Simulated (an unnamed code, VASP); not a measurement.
# Cross-check of AlN between VASP and the unnamed code, part 2 of 2

Aim: how closely do two programs agree when they are given the same cell, functional and k mesh? The cell is taken from a series of runs on this material, whose earlier steps may have relaxed, scaled, displaced or heated it; both programs get it as it stands.

VASP 6.6.1 and the unnamed code.

So far: The structure; VASP: zone-centre phonons, LDA, pair 1.

### 3. The unnamed code: zone-centre phonons, LDA, pair 1

Level of this step: the unnamed code beside VASP: Kohn-Sham DFT, plane waves, LDA (unnamed code).

The unnamed code runs on its PAW soft_1 files.

The same cell, functional (in two slightly different forms) and mesh now go to the unnamed code, which takes its cutoff from its data sets.

File input.yaml:

```yaml
crystal:
  lattice:
    - [0.0, 2.1634624147, 2.19275501]
    - [2.1634624147, 0.0, 2.19275501]
    - [2.1634624147, 2.1634624147, 0.0]
  atoms:
    - { symbol: "N", position: [0.25, 0.25, 0.25] }
    - { symbol: Al, position: [0.0, 0.0, 0.0] }
kpoints:
  mp_grid: { grid: [12, 12, 12] }
hamiltonian:
  xc: lda
  pseudopotentials: { kind: paw, paw: { folder: soft_1 }, xc_functional: pbe }
scf:
  occupations: { method: fixed }
output:
  eigenvalues: true
phonons:
  method: dfpt
  dielectric: true
  rigid_motions: translations
```

Launch:

```
> dft run input.yaml --threads 4 --pin off --max-ram 10240MiB --backend cpu --events-out ev --progress --plain --runs-dir out
```

Numbers of over 12 decimals in the logs are rounded to 6 here.

Output:

```text
Engine: dft, aarch64-unknown-linux-gnu
Pseudopotentials: kind: paw
Pseudopotential: N, paw, valence charge 5, recommended cutoff 420 eV (normal), soft_1/N.paw
Pseudopotential: Al, paw, valence charge 3, recommended cutoff 420 eV (normal), soft_1/Al.paw
Functional definition: SPW92
  exchange = slater_x
  correlation = pw_c
Crystal: 2 atoms, lattice volume = 20.527 Å³
Basis set: ecut = 420 eV, 411 PW (Γ), exchange–correlation on 48×48×48 points (8 copies of the dense FFT grid, shifted against one another)
Bands: 8, of which v1, the nominal top of the filled ones, is band 4 counted from 1 (3 counted from 0)
Symmetry: 8 space group operations
k-points: 868 of 1728 (irreducible under 1 space group operation, time reversal used)
Non-local potential: N, projectors of the file, l = 0: 2, l = 1: 2, l = 2: 1
Non-local potential: Al, projectors of the file, l = 0: 2, l = 1: 2, l = 2: 1
PAW form: soft (Blöchl's): semilocal exchange-correlation on the pseudo side does not see the compensation charge
PAW frozen core: N, regenerated for the run's functional, and the local potential with it (the file was generated under x = pbe(κ = 0.804, μ = 0.219515), c = pbe(β = 0.066725))
PAW frozen core: Al, regenerated for the run's functional, and the local potential with it (the file was generated under x = pbe(κ = 0.804, μ = 0.219515), c = pbe(β = 0.066725))
PAW one-centre angular grid: N, 110 points (default); XC on 64 Gauss nodes
PAW one-centre angular grid: Al, 110 points (default); XC on 64 Gauss nodes
Initial density: superposition of atomic densities (chi_scale 0.1, normalization cell, long waves kept (reshape's long-wave potential 0.00 eV rms))
Initial wavefunctions: pseudopotential atomic-orbital guess
Functional: x = slater, c = lda
SCF iter   1: F=—  HF=-891.322069 eV  |F-HF|=—  |Δ(HF+E_count)|=         —  Δρ=1.36e-1  dr2=4.63e0  ethr=3.10e-3  ⟨swp⟩=4.1  Hψ=45237  notcnv=0  defer=10
preconditioner: auto → none  [insulator: Δε(μ)=5.581 eV  Ē_g=16.578 eV  n_scr=0 (ndim 8)  ℏωp=23.2 eV  f_vac=0.000  ε∞_Penn≈3.0]
SCF iter   2: F=—  HF=-890.057861 eV  |F-HF|=—  |Δ(HF+E_count)|=    1.26e0  Δρ=7.76e-2  dr2=7.55e-1  ethr=3.10e-3  ⟨swp⟩=2.8  Hψ=21679  notcnv=0  defer=1258
SCF iter   3: F=—  HF=-889.830427 eV  |F-HF|=—  |Δ(HF+E_count)|=   2.27e-1  Δρ=2.21e-2  dr2=5.18e-2  ethr=3.10e-3  ⟨swp⟩=2.4  Hψ=15222  notcnv=0  defer=1489
SCF iter   4: F=—  HF=-889.810096 eV  |F-HF|=—  |Δ(HF+E_count)|=   2.03e-2  Δρ=8.60e-4  dr2=4.82e-5  ethr=6.47e-4  ⟨swp⟩=2.0  Hψ=9885  notcnv=0  defer=1734
SCF iter   5: F=—  HF=-889.810067 eV  |F-HF|=—  |Δ(HF+E_count)|=   2.91e-5  Δρ=2.71e-4  dr2=5.56e-6  ethr=6.03e-7  ⟨swp⟩=2.0  Hψ=10414  notcnv=0  defer=1707
SCF iter   6: F=—  HF=-889.810063 eV  |F-HF|=—  |Δ(HF+E_count)|=   3.56e-6  Δρ=2.62e-5  dr2=6.51e-8  ethr=6.95e-8  ⟨swp⟩=2.0  Hψ=10411  notcnv=0  defer=76
SCF iter   7: F=—  HF=-889.810063 eV  |F-HF|=—  |Δ(HF+E_count)|=   1.82e-7  Δρ=4.36e-6  dr2=1.69e-9  ethr=8.13e-10  ⟨swp⟩=2.0  Hψ=9831  notcnv=0  defer=24
SCF iter   8: F=-889.810063 eV  HF=-889.810063 eV  |F-HF|=5.68e-13  |Δ(HF+E_count)|=  1.90e-10  Δρ=1.39e-7  dr2=1.49e-12  ethr=1.25e-12  ⟨swp⟩=5.7  Hψ=31431  notcnv=0
SCF 1 converged in 8 iterations: F = -889.810063 eV  dr2 = 1.49e-12
  greatest PAW one-centre occupation: 0.783 electrons in one spin orbital (limit 2), on the N atom at site 0 (counted from 0), in its partial waves of l = 0
NSCF: frozen V_eff on 3 k-points
DFPT response loops at Γ: preconditioner auto → none (the input reference at scf.mixing.eps_inf says where Resta's filter doesn't serve); β = 0.50; Broyden in place of MSR1
SCF converged after 8 iterations
Free energy (F): -889.810063 eV
Harris-Foulkes:  -889.810063 eV  (|F-HF|=5.68e-13)
Internal energy: -889.810063 eV  (E = F + TS)
E sigma→0 (E₀):  -889.810063 eV
Fermi energy:    6.844522 eV
--- Per-component energies (eV) ---
  E_band       = 14.323855
  E_kinetic    = 156.647080
  E_local      = -208.312144  (includes V_loc(G=0)·N_el)
  E_nonlocal   = 46.730320
  E_hartree    = 75.793165
  E_xc         = -98.081422
  E_vxc        = -106.773847  (∫ρ·V_xc dr)
  E_paw        = -564.637307  (= ΣΔE_a)
  E_vpaw       = -25.554709  (= ΣTr[D̂ρ^β])
  E_aug_tail   = 0.000827  (compensation charges beyond the density's cutoff)
  E_ewald      = -298.086342
  E_core_change = 0.135761  (= ΣΔE_core)
  E_smearing   = -0.000000  (= −TS)
  E_closure    = 0.000000  (closes the sum)
  Σ components = -889.810063   (vs F -889.810063, Δ=0.00e0)
--- Band table (eV; the first three rows and the last of 868) ---
  k-point 0: bands = ["-8.0725", "6.7867", "6.8445", "6.8445", "11.1846", "19.3221", "19.3221", "19.3352"]
  k-point 1: bands = ["-7.9667", "6.2411", "6.7674", "6.8109", "11.6554", "19.0473", "19.4271", "19.4304"]
  k-point 2: bands = ["-7.6599", "4.9744", "6.6623", "6.7219", "12.5673", "18.4208", "19.4460", "19.5316"]
  k-point 867: bands = ["-5.9153", "0.8703", "6.2831", "6.3985", "14.2253", "16.6953", "17.7732", "18.0114"]
--- Phonons (Γ-DFPT): 4 representative perturbations + reference, on 868 of 1728 k-points (Σ response iterations 12) ---
  k mesh reduced under 1 symmetry operation, with k and −k counted as one. Each operation leaves every solved perturbation unchanged. A smaller set is not considered because the run solves the response to a homogeneous field
  ASR residual: 7.499e-5 → 0.000e0 eV/Å²; symmetrization residual: 5.252e-7 eV/Å²
  ASR residual per site (eV/Å²): 7.50e-5 2.19e-5
  Γ frequencies (cm⁻¹): 0.00 0.00 0.00 659.79 659.79 666.32
  ε∞ (high-frequency dielectric tensor):
        4.547562     0.000000     0.000000
        0.000000     4.547562    -0.000000
       -0.000000     0.000000     4.539506
  ε⁰ (static dielectric tensor: ions relaxed, cell fixed):
        8.407410    -0.000000     0.000000
       -0.000000     8.407410    -0.000000
       -0.000000     0.000000     8.350711
  ε⁰ − ε∞ (ionic part):
        3.859847    -0.000000     0.000000
       -0.000000     3.859847    -0.000000
        0.000000    -0.000000     3.811205
  softest optical mode at Γ: 659.79 cm⁻¹; the repairs (sum rule, projections) moved no ω² at Γ by more than (1.23 cm⁻¹)²
  Born effective charges Z* (e; rows j = field, columns β = displacement):
    site 0:
        -2.54222    0.00000    0.00000
         0.00000   -2.54222   -0.00000
         0.00000    0.00000   -2.55114
    site 1:
         2.54222   -0.00000    0.00000
        -0.00000    2.54222    0.00000
         0.00000   -0.00000    2.55114
  Z* charge neutrality: 8.583e-6 e pre-enforcement
  k-mesh period / interband length: 36.7 Å / 1.69 Å = 21.66 at k = (0.0000, 0.0000, 0.0000), direct gap 4.340 eV — 14 or more, which is no proof of convergence
  optical modes at Γ without the LO–TO term, one row a degenerate level:
      ω (cm⁻¹)  modes    IR ((D/Å)²/amu)
        659.79      2            32.3421
        666.32      1            16.2847
  optical modes at Γ + LO–TO along q̂ = [1.0000, 0.0000, 0.0000]:
      ω (cm⁻¹)  modes    IR ((D/Å)²/amu)
        659.79      1            16.1711
        666.32      1            16.2847
        897.11      1            16.1711
  optical modes at Γ + LO–TO along q̂ = [0.0000, 1.0000, 0.0000]:
      ω (cm⁻¹)  modes    IR ((D/Å)²/amu)
        659.79      1            16.1711
        666.32      1            16.2847
        897.11      1            16.1711
  optical modes at Γ + LO–TO along q̂ = [0.0000, 0.0000, 1.0000]:
      ω (cm⁻¹)  modes    IR ((D/Å)²/amu)
        659.79      2            32.3421
        903.73      1            16.2847
```

It took 18 s on 4 threads of Arm Neoverse V2, shared host; peak memory 0.7 GiB.

In the SCF lines HF is the Harris–Foulkes energy and dr2 the Hartree energy of the density residual, in eV; the loop may stop once dr2 is under the threshold and the program's other checks hold. Hψ counts applications of the Hamiltonian.

### 4. Side by side

Known differences besides the potentials themselves: fixed occupations in the unnamed code, narrow Gaussian smearing in VASP; the cutoff is 420 eV in the unnamed code and 600 eV in VASP; VASP's log shows a relativistic correction to its local exchange, the unnamed code's none. Total energies have different zeros and are not compared.

The two programs side by side:

| quantity | unnamed code | VASP | difference |
| --- | --- | --- | --- |
| ε∞ xx | 4.55 | 4.54 | +0.10 % |
| ε∞ yy | 4.55 | 4.54 | +0.10 % |
| ε∞ zz | 4.54 | 4.53 | +0.11 % |
| Born charge of N1 (mean of the diagonal) (e) | -2.55 | -2.53 | -0.01 |
| Born charge of Al2 (mean of the diagonal) (e) | 2.55 | 2.53 | +0.01 |
| optical mode 1 to 2 (cm⁻¹) | 659.8 | 664.9 | -0.77 % |
| optical mode 3 (cm⁻¹) | 666.3 | 671.5 | -0.78 % |

Modes are paired by rising frequency, not by their patterns, so a pair may set unlike modes beside each other; they are those without the splitting of longitudinal modes.

### 5. VASP: zone-centre phonons, LDA, pair 2

Second derivatives magnify differences that forces hide, and they need a tight electronic threshold. The cell compared in this pair holds 20.59 Å³, against 20.53 Å³ for the pair before.

File INCAR:

```
SYSTEM = AlN
PREC = Accurate
ENCUT = 600
EDIFF = 1E-08
NELM = 120
ISMEAR = 0
SIGMA = 0.01
LREAL = .FALSE.
ALGO = Normal
GGA = PW92
NBANDS = 10
LORBIT = 11
LWAVE = .FALSE.
LCHARG = .FALSE.
ISIF = 2
IBRION = 8
LEPSILON = .TRUE.
LASPH = .TRUE.
GGA_COMPAT = .FALSE.
EFERMI = MIDGAP
KPAR = 2
```

File POSCAR:

```
AlN
1.0
    0.0000000000      2.1561440525      2.2144654556
    2.1561440525      0.0000000000      2.2144654556
    2.1561440525      2.1561440525      0.0000000000
N Al
1 1
Direct
    0.2500000000      0.2500000000      0.2500000000
    1.0000000000      1.0000000000      1.0000000000
```

File KPOINTS:

```
Automatic mesh
0
Gamma
12 12 12
0 0 0
```

The projector-augmented-wave data sets are N and Al (LDA family, release 64).

Launch:

```
> mpirun -np 2 vasp_std
```

Output:

```text
[banner, memory and clock lines left out]
running    2 mpi-ranks, on    1 nodes
[...]
[... a notice as in an earlier step ...]

 LDA part: xc-table for (Slater(with rela. corr.)+PW92), standard interpolation
 POSCAR, INCAR and KPOINTS ok, starting setup
[...]
entering main loop
       N       E                     dE             d eps       ncg     rms          rms(c)
DAV:   1     0.112819781034E+02    0.11282E+02   -0.43752E+03  3340   0.763E+02
DAV:   2    -0.180835723667E+02   -0.29366E+02   -0.28266E+02  3934   0.139E+02
DAV:   3    -0.189436393679E+02   -0.86007E+00   -0.85869E+00  3852   0.229E+01
DAV:   4    -0.189473770961E+02   -0.37377E-02   -0.37376E-02  3660   0.178E+00
[...]
DAV:  10    -0.163816825146E+02   -0.20403E-04   -0.58087E-05  3536   0.586E-02    0.406E-02
DAV:  11    -0.163816812640E+02    0.12507E-05   -0.12663E-06  3670   0.843E-03    0.810E-03
DAV:  12    -0.163816812638E+02    0.18468E-09   -0.36082E-08  3730   0.157E-03
   1 F= -.16381681E+02 E0= -.16381681E+02  d E =0.000000E+00
[...]
force on displaced ion       2 direction 1 : -14.732  -0.000   0.000
 Born effective charge ion    2 direction 1 :   2.527   0.000   0.000
 Linear response progress:
  Degree of freedom:   4/  4
       N       E                     dE             d eps       ncg     rms          rms(c)
RMM:   1    -0.603952233396E-02   -0.60395E-02   -0.28992E-03 13089   0.696E-01
RMM:   2    -0.551731621026E-02    0.52221E-03   -0.21546E-04  8647   0.117E-01    0.904E-02
RMM:   3    -0.541724712260E-02    0.10007E-03   -0.57339E-05  8984   0.514E-02    0.487E-02
RMM:   4    -0.543340815981E-02   -0.16161E-04   -0.47314E-05  8927   0.481E-02    0.785E-03
RMM:   5    -0.543386958299E-02   -0.46142E-06   -0.80673E-07  9094   0.711E-03    0.725E-04
RMM:   6    -0.543298488239E-02    0.88470E-06   -0.66777E-09  9175   0.604E-04    0.321E-04
RMM:   7    -0.543204748797E-02    0.93739E-06   -0.20083E-09  9212   0.378E-04    0.270E-05
RMM:   8    -0.543206190619E-02   -0.14418E-07    0.15695E-10  9423   0.361E-05    0.102E-05
RMM:   9    -0.543205415915E-02    0.77470E-08    0.37207E-10  9746   0.101E-05    0.726E-07
 first order change of Fermi-energy   0.12178E-03
 force on displaced ion       2 direction 3 :   0.000   0.000 -15.313
 Born effective charge ion    2 direction 3 :   0.000   0.000   2.544
 Born effective charges drift removed
 Linear response finished
```

Hardware: 2 MPI ranks of Intel Xeon Platinum 8488C (Sapphire Rapids), shared host.

Parts of OUTCAR (step 5):

```text
  Total        0.0427034      0.0427034     -0.4603895      0.0000000     -0.0000000      0.0000000
  in kB        3.3229108      3.3229108    -35.8246193      0.0000000     -0.0000000      0.0000000
  external PRESSURE =      -9.7262659 kB  Pullay stress =       0.0000000 kB

 POSITION                                       TOTAL-FORCE (eV/Angst)
 -----------------------------------------------------------------------------------
      1.07807      1.07807      1.10723        -0.000000      0.000000     -0.000000
      0.00000      0.00000      0.00000         0.000000     -0.000000      0.000000
 -----------------------------------------------------------------------------------
    total drift:                               -0.000000     -0.000000      0.000001

 MACROSCOPIC STATIC DIELECTRIC TENSOR (including local field effects in DFT)
 ------------------------------------------------------
           4.552725     0.000000    -0.000000
          -0.000000     4.552725    -0.000000
          -0.000000    -0.000000     4.538845
 ------------------------------------------------------

 MACROSCOPIC STATIC DIELECTRIC TENSOR IONIC CONTRIBUTION
 ------------------------------------------------------
           3.809492    -0.000000    -0.000000
          -0.000000     3.809492    -0.000000
          -0.000000    -0.000000     3.714476
 ------------------------------------------------------

[... 1 part as in an earlier step ...]

[... 1 further part left out ...]
```

### 6. The unnamed code: zone-centre phonons, LDA, pair 2

The same cell, functional (in two slightly different forms) and mesh now go to the unnamed code, which takes its cutoff from its data sets.

The cell is taken from a series of runs on this material, whose earlier steps may have relaxed, scaled, displaced or heated it; both programs get it as it stands.

input.yaml, the sections that differ from step 3:

```yaml
crystal:
  lattice:
    - [0.0, 2.1561440525, 2.2144654556]
    - [2.1561440525, 0.0, 2.2144654556]
    - [2.1561440525, 2.1561440525, 0.0]
  atoms:
    - { symbol: "N", position: [0.25, 0.25, 0.25] }
    - { symbol: Al, position: [0.0, 0.0, 0.0] }
# kpoints, hamiltonian, scf, output, phonons: as in step 3
```

Launch:

```
> dft run input.yaml --threads 4 --pin off --max-ram 10240MiB --backend cpu --events-out ev --progress --plain --runs-dir out
```

Output:

```text
[...]
Crystal: 2 atoms, lattice volume = 20.590 Å³
Basis set: ecut = 420 eV, 403 PW (Γ), exchange–correlation on 48×48×48 points (8 copies of the dense FFT grid, shifted against one another)
Bands: 8, of which v1, the nominal top of the filled ones, is band 4 counted from 1 (3 counted from 0)
Symmetry: 8 space group operations
k-points: 868 of 1728 (irreducible under 1 space group operation, time reversal used)
[...]
optical modes at Γ + LO–TO along q̂ = [1.0000, 0.0000, 0.0000]:
      ω (cm⁻¹)  modes    IR ((D/Å)²/amu)
[...]
optical modes at Γ + LO–TO along q̂ = [0.0000, 1.0000, 0.0000]:
      ω (cm⁻¹)  modes    IR ((D/Å)²/amu)
[...]
666.92      1            16.3882
        891.70      1            16.1502
  optical modes at Γ + LO–TO along q̂ = [0.0000, 0.0000, 1.0000]:
      ω (cm⁻¹)  modes    IR ((D/Å)²/amu)
        654.24      2            32.3004
        904.63      1            16.3882
[key lines of the parts left out:]
SCF converged after 8 iterations
Free energy (F): -889.806399 eV
Fermi energy:    6.840016 eV
```

Elapsed: 19 s, on 4 threads of Arm Neoverse V2, shared host; peak memory 0.7 GiB.

### 7. Side by side

Compared:

| quantity | unnamed code | VASP | difference |
| --- | --- | --- | --- |
| ε∞ xx | 4.56 | 4.55 | +0.10 % |
| ε∞ yy | 4.56 | 4.55 | +0.10 % |
| ε∞ zz | 4.54 | 4.54 | +0.12 % |
| Born charge of N1 (mean of the diagonal) (e) | -2.55 | -2.53 | -0.01 |
| Born charge of Al2 (mean of the diagonal) (e) | 2.55 | 2.53 | +0.01 |
| optical mode 1 to 2 (cm⁻¹) | 654.2 | 659.3 | -0.77 % |
| optical mode 3 (cm⁻¹) | 666.9 | 672.2 | -0.78 % |

Modes are paired by rising frequency, not by their patterns, so a pair may set unlike modes beside each other; they are those without the splitting of longitudinal modes.

### 8. What came out

* r.m.s. difference of the optical zone-centre modes, each program's sorted by frequency (zone-centre phonons, LDA, pair 1): 5.2 cm⁻¹
* difference in optical mode 3 (zone-centre phonons, LDA, pair 1): -0.8 %
* r.m.s. difference of the optical zone-centre modes, each program's sorted by frequency (zone-centre phonons, LDA, pair 2): 5.1 cm⁻¹
* difference in optical mode 3 (zone-centre phonons, LDA, pair 2): -0.8 %

The r.m.s. difference of the optical zone-centre modes, each program's sorted by frequency is 5.2 cm⁻¹ (zone-centre phonons, LDA, pair 1). Among the rows given in per cent, the largest difference of the zone-centre phonons, LDA, pair 1 pair is in optical mode 3, -0.8 %. Among the rows given in per cent, the largest difference of the zone-centre phonons, LDA, pair 2 pair is in optical mode 3, -0.8 %. Such differences can come from data sets, numerical settings and the points named under the comparisons, not from the functional's error against experiment.

[Lines on the potential files, build, host, timing and source positions are cut from VASP's logs without a mark.]

[Logs are printed without paths, hosts, clocks, repeated set-up lines and the standing remarks that a program may print on its own settings, such as how far it seeks lower states.]

[Hosts, paths, dates, database ids (printed as entryN), source tags and the programs' standing remarks are cut or masked in the printed files.]

[VASP runs that did not converge can be left out without a line of their own.]
